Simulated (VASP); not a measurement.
# SrPd5 (P6/mmm) in VASP: single point with PBEsol

Aim: the single point of SrPd5 with PBEsol.

Everything below comes from runs of VASP 6.6.1. Logs are shortened: lines on timing, memory, paths and dates and some standing lists are left out, and cuts for length are marked.

## 1. The structure

The structure is hexagonal, space group P6/mmm (No. 191). The conventional cell has a = 5.383 Å, b = 5.383 Å, c = 4.392 Å, α = 90.00°, β = 90.00°, γ = 120.00°. Sr (site symmetry 6/mmm) is surrounded by 18 Pd at 3.11 to 3.47 Å. Around Pd (site symmetry -6m2) lie 6 Pd at 2.69 Å. Pd (site symmetry mmm) has 8 Pd at 2.69 Å as nearest neighbours.

## 2. Single point, PBEsol

Input file INCAR:

```
SYSTEM = SrPd5
PREC = Accurate ; ENCUT = 520
EDIFF = 1E-7 ; ISMEAR = 0
SIGMA = 0.1 ; LREAL = .FALSE.
LASPH = .TRUE. ; NELM = 80
ALGO = Normal ; ISIF = 2
LWAVE = .FALSE. ; LCHARG = .FALSE.
GGA = PS ; NBANDS = 39
```

Input file KPOINTS:

```
regular mesh
0
G
  6 6 4
  0 0 0
```

Input file POSCAR:

```
SrPd5
1.0
    5.3830000000      0.0000000000      0.0000000000
   -2.6915000000      4.6618147486      0.0000000000
    0.0000000000      0.0000000000      4.3920000000
Sr Pd
1 5
Direct
    0.0000000000      0.0000000000      0.0000000000
    0.3333333333      0.6666666667      0.0000000000
    0.6666666667      0.3333333333      0.0000000000
    0.5000000000      0.0000000000      0.5000000000
    0.5000000000      0.5000000000      0.5000000000
    0.0000000000      0.5000000000      0.5000000000
```

Potentials or basis: VASP PAW PBE potentials, release 64 (Sr_sv, Pd).

Started as:

```bash
$ cat potpaw_PBE.64/Sr_sv/POTCAR potpaw_PBE.64/Pd/POTCAR > POTCAR
$ mpirun -np 1 vasp_std > vasp.out
```

OUTCAR:

```text
SYSTEM = SrPd5
   PREC = Accurate
   ENCUT = 520
   EDIFF = 1E-7
   ISMEAR = 0
   LREAL = .FALSE.
   LASPH = .TRUE.
   NELM = 80
   ISIF = 2
   GGA = PS

 ion  position               nearest neighbor table
   1  0.000  0.000  0.000-   2 3.11   3 3.11   3 3.11   2 3.11   3 3.11   2 3.11   4 3.47   4 3.47
                             4 3.47   4 3.47   6 3.47   6 3.47   6 3.47   5 3.47   5 3.47   6 3.47
   2  0.333  0.667  0.000-   6 2.69   6 2.69   4 2.69   4 2.69   5 2.69   5 2.69   1 3.11   3 3.11
                             3 3.11   1 3.11   1 3.11   3 3.11
   3  0.667  0.333  0.000-   6 2.69   6 2.69   4 2.69   4 2.69   5 2.69   5 2.69   2 3.11   1 3.11
                             2 3.11   1 3.11   1 3.11   2 3.11
   4  0.500  0.000  0.500-   2 2.69   3 2.69   2 2.69   3 2.69   5 2.69   6 2.69   5 2.69   6 2.69
                             1 3.47   1 3.47   1 3.47   1 3.47
   5  0.500  0.500  0.500-   2 2.69   3 2.69   2 2.69   3 2.69   6 2.69   6 2.69   4 2.69   4 2.69
                             1 3.47   1 3.47   1 3.47   1 3.47
   6  0.000  0.500  0.500-   2 2.69   3 2.69   2 2.69   3 2.69   5 2.69   5 2.69   4 2.69   4 2.69
                             1 3.47   1 3.47   1 3.47   1 3.47

  LATTYP: Found a hexagonal cell.
 ALAT       =     5.3830000000
 C/A-ratio  =     0.8159019134

  Lattice vectors:

 A1 = (   5.3830000000,   0.0000000000,   0.0000000000)
 A2 = (  -2.6915000000,   4.6618147486,   0.0000000000)
 A3 = (   0.0000000000,   0.0000000000,   4.3920000000)

Analysis of symmetry for initial positions (statically):
=====================================================================
 Subroutine PRICEL returns:
 Original cell was already a primitive cell.

 Routine SETGRP: Setting up the symmetry group for a
 hexagonal supercell.

 Subroutine GETGRP returns: Found 24 space group operations
 (whereof 24 operations were pure point group operations)
 out of a pool of 24 trial point group operations.

The static configuration has the point symmetry D_6h.

Analysis of symmetry for dynamics (positions and initial velocities):
=====================================================================
 Subroutine PRICEL returns:
 Original cell was already a primitive cell.

 Routine SETGRP: Setting up the symmetry group for a
 hexagonal supercell.

 Subroutine GETGRP returns: Found 24 space group operations
 (whereof 24 operations were pure point group operations)
 out of a pool of 24 trial point group operations.

The dynamic configuration has the point symmetry D_6h.

 Subroutine INISYM returns: Found 24 space group operations
 (whereof 24 operations are pure point group operations),
 and found     1 'primitive' translations

----------------------------------------------------------------------------------------

                                     Primitive cell

  volume of cell :     110.2153

  direct lattice vectors                    reciprocal lattice vectors
     5.383000000  0.000000000  0.000000000     0.185770017  0.107254369  0.000000000
    -2.691500000  4.661814749  0.000000000     0.000000000  0.214508738  0.000000000
     0.000000000  0.000000000  4.392000000     0.000000000  0.000000000  0.227686703

  length of vectors
     5.383000000  5.383000000  4.392000000     0.214508738  0.214508738  0.227686703

  position of ions in fractional coordinates (direct lattice)
     0.000000000  0.000000000  0.000000000
     0.333333333  0.666666667  0.000000000
     0.666666667  0.333333333  0.000000000
     0.500000000  0.000000000  0.500000000
     0.500000000  0.500000000  0.500000000
     0.000000000  0.500000000  0.500000000

  ion indices of the primitive-cell ions
   primitive index   ion index
                 1           1
                 2           2
                 3           3
                 4           4
                 5           5
                 6           6

----------------------------------------------------------------------------------------

 KPOINTS: regular mesh

Automatic generation of k-mesh.
 Grid dimensions read from file:
 generate k-points for:    6    6    4

 Generating k-lattice:

  Cartesian coordinates                     Fractional coordinates (reciprocal lattice)
     0.030961669  0.017875728  0.000000000     0.166666667 -0.000000000  0.000000000
     0.000000000  0.035751456  0.000000000     0.000000000  0.166666667  0.000000000
     0.000000000  0.000000000  0.056921676     0.000000000  0.000000000  0.250000000

  Length of vectors
     0.035751456  0.035751456  0.056921676

  Shift w.r.t. Gamma in fractional coordinates (k-lattice)
     0.000000000  0.000000000  0.000000000

 Subroutine IBZKPT returns following result:
 ===========================================

 Found     21 irreducible k-points:

 Following reciprocal coordinates:
            Coordinates               Weight
  0.000000  0.000000  0.000000      1.000000
  0.166667 -0.000000  0.000000      6.000000
  0.333333  0.000000  0.000000      6.000000
  0.500000  0.000000  0.000000      3.000000
  0.166667  0.166667  0.000000      6.000000
  0.333333  0.166667  0.000000     12.000000
[... 13 lines left out ...]
  0.333333  0.166667  0.500000     12.000000
  0.333333  0.333333  0.500000      2.000000
   k-points           NKPTS =     21   k-points in BZ     NKDIM =     21   number of bands    NBANDS=     39
   number of dos      NEDOS =    301   number of ions     NIONS =      6
   total plane-waves  NPLWV =  57600
   dimension x,y,z NGX =    40 NGY =   40 NGZ =   36
   dimension x,y,z NGXF=    80 NGYF=   80 NGZF=   72
   ions per type =               1   5
   NGX,Y,Z   is equivalent  to a cutoff of  12.35, 12.35, 13.63 a.u.
   NGXF,Y,Z  is equivalent  to a cutoff of  24.71, 24.71, 27.25 a.u.
 SYSTEM =  SrPd5
   PREC   = accura    normal or accurate (medium, high low for compatibility)
   ISTART =      0    job   : 0-new  1-cont  2-samecut
   ICHARG =      2    charge: 1-file 2-atom 10-const
   ISPIN  =      1    spin polarized calculation?
   LNONCOLLINEAR =      F non collinear calculations
   LSORBIT =      F    spin-orbit coupling
   LASPH  =      T    aspherical Exc in radial PAW
   ENCUT  =  520.0 eV  38.22 Ry    6.18 a.u.  10.01 10.01  8.17*2*pi/ulx,y,z
   NELM   =     80;   NELMIN=  2; NELMDL= -5     # of ELM steps
   EDIFF  = 0.1E-06   stopping-criterion for ELM
   LREAL  =      F    real-space projection
   EDIFFG = 0.1E-05   stopping-criterion for IOM
   NSW    =      0    number of steps for IOM
   IBRION =     -1    ionic relax: 0-MD 1-quasi-New 2-CG
   NFREE  =      0    steps in history (QN), initial steepest desc. (CG)
   ISIF   =      2    stress and relaxation
   ISYM   =      2    0-nonsym 1-usesym 2-fastsym
   POTIM  = 0.5000    time-step for ionic-motion
   TEBEG  =    0.0;   TEEND  =   0.0 temperature during run
   PSTRESS=    0.0 pullay stress
   NELECT =      60.0000    total number of electrons
   NUPDOWN=      -1.0000    fix difference up-down
   EMIN   =  10.00;   EMAX   =-10.00  energy-range for DOS
   EFERMI =   0.00;   METHOD = LEGACY
   ISMEAR =     0;   SIGMA  =   0.10  broadening in eV -4-tet -1-fermi 0-gaus
   EFERMI_NEDOS =   21; number of points for ismear=-14 and -15
   IALGO  =     38    algorithm
   IMIX   =      4    mixing-type and parameters
     AMIX     =   0.40;   BMIX     =  1.00
     AMIX_MAG =   1.60;   BMIX_MAG =  1.00
  volume/ion in A,a.u.               =      18.37       123.96
  Fermi-wavevector in a.u.,A,eV,Ry     =   1.336733  2.526059 24.311640  1.786855
  Thomas-Fermi vector in A             =   2.465337
   LORBIT       =      0    0 simple, 1 ext, 2 COOP (PROOUT), +10 PAW based schemes
   GGA     = PS    functional components
   LHFCALC =     F    Hartree Fock is set to
   AEXX    =    0.0000 exact exchange contribution
   IVDW    =     0    specifies the selected vdW correction
   LEPSILON=     F    determine dielectric tensor
   LRPA    =     F    only Hartree local field effects (RPA)
 non-spin polarized calculation
 Gauss-broadening in eV      SIGMA  =   0.10
  energy-cutoff  :      520.00
  volume of cell :      110.22
 maximum number of plane-waves:      2982
   NGX = 21   NGY = 21   NGZ = 17

 number of electron      60.0000014 magnetization

 Free energy of the ion-electron system (eV)
  ---------------------------------------------------
  ext. energy  EPLUGINS =         0.00000000
  ---------------------------------------------------
  free energy    TOTEN  =       -33.73178979 eV

  energy without entropy =      -33.70810064  energy(sigma->0) =      -33.71994521

 E-fermi :   6.8687     XC(G=0): -11.8735

 val. band max:        6.8637330132   @ k =   0.1667   0.1667   0.5000
 cond. band min:       6.8887572329   @ k =   0.1667  -0.0000   0.5000
 fundamental gap:      0.0250242197
 Fermi energy:         6.8687408952

 k-point     1 :       0.0000    0.0000    0.0000
  band No.  band energies     occupation
      1     -27.2457      2.00000
      2      -9.3730      2.00000
      3      -9.3730      2.00000
      4      -9.3215      2.00000
      5       0.3617      2.00000
      6       1.8351      2.00000
[... 31 lines left out ...]
     38      13.0799      0.00000
     39      13.0799      0.00000

 k-point     2 :       0.1667   -0.0000    0.0000
  band No.  band energies     occupation
      1     -27.2455      2.00000
      2      -9.3814      2.00000
      3      -9.3728      2.00000
      4      -9.3226      2.00000
      5       0.5698      2.00000
      6       2.0155      2.00000
[... 31 lines left out ...]
     38      12.9963      0.00000
     39      13.3140      0.00000

 k-point     3 :       0.3333    0.0000    0.0000
  band No.  band energies     occupation
      1     -27.2449      2.00000
      2      -9.3975      2.00000
      3      -9.3724      2.00000
      4      -9.3249      2.00000
      5       1.1009      2.00000
      6       2.4558      2.00000
[... 706 lines left out ...]
 k-point    20 :       0.3333    0.1667    0.5000
  band No.  band energies     occupation
      1     -27.2411      2.00000
      2      -9.4195      2.00000
      3      -9.3812      2.00000
      4      -9.3668      2.00000
      5       2.1505      2.00000
      6       2.4336      2.00000
[... 31 lines left out ...]
     38      12.9614      0.00000
     39      13.7698      0.00000

 k-point    21 :       0.3333    0.3333    0.5000
  band No.  band energies     occupation
      1     -27.2410      2.00000
      2      -9.4184      2.00000
      3      -9.3744      2.00000
      4      -9.3744      2.00000
      5       2.5091      2.00000
      6       2.5091      2.00000
[... 31 lines left out ...]
     38      12.7186      0.00000
     39      12.7186      0.00000

------------------------ aborting loop because EDIFF is reached ----------------------------------------

  FORCE on cell =-STRESS in cart. coord.  units (eV):
  Direction    XX          YY          ZZ          XY          YZ          ZX
  --------------------------------------------------------------------------------------
  -------------------------------------------------------------------------------------
  Total       -1.4967714     -1.4967714     -1.3909525      0.0000000     -0.0000000      0.0000000
  in kB      -21.7582693    -21.7582693    -20.2200007      0.0000000     -0.0000000      0.0000000
  external PRESSURE =     -21.2455131 kB  Pullay stress =       0.0000000 kB

 VOLUME and BASIS-vectors are now :
 -----------------------------------------------------------------------------
  energy-cutoff  :      520.00
  volume of cell :      110.22
      direct lattice vectors                 reciprocal lattice vectors
     5.383000000  0.000000000  0.000000000     0.185770017  0.107254369  0.000000000
    -2.691500000  4.661814749  0.000000000     0.000000000  0.214508738  0.000000000
     0.000000000  0.000000000  4.392000000     0.000000000  0.000000000  0.227686703

 POSITION                                       TOTAL-FORCE (eV/Angst)
 -----------------------------------------------------------------------------------
      0.00000      0.00000      0.00000         0.000000      0.000000     -0.000000
     -0.00000      3.10788      0.00000        -0.000000      0.000000     -0.000000
      2.69150      1.55394      0.00000        -0.000000      0.000000      0.000000
      2.69150      0.00000      2.19600         0.000000      0.000000     -0.000000
      1.34575      2.33091      2.19600         0.000000      0.000000     -0.000000
     -1.34575      2.33091      2.19600         0.000000      0.000000     -0.000000
 -----------------------------------------------------------------------------------
    total drift:                               -0.000000     -0.000000     -0.000000

  FREE ENERGIE OF THE ION-ELECTRON SYSTEM (eV)
  ---------------------------------------------------
  free  energy   TOTEN  =       -33.7317897888 eV

  energy  without entropy=      -33.7081006399  energy(sigma->0) =      -33.71994521
```

Run time: 66 s. Hardware: 1 thread of Intel Xeon Platinum 8488C (Sapphire Rapids), shared host; peak memory 0.26 GiB.

What came out:

```yaml
Free_energy: -33.7318 eV
Pressure: -2.1 GPa
Band_gap_on_the_k_mesh: none (metal or under the smearing width)
```

Stress tensor (GPa, compression positive):
```
-2.18  0.00  0.00
 0.00 -2.18  0.00
 0.00  0.00 -2.02
```

Caveat: the PAW data sets were made with another functional, which shifts forces and pressure a little.
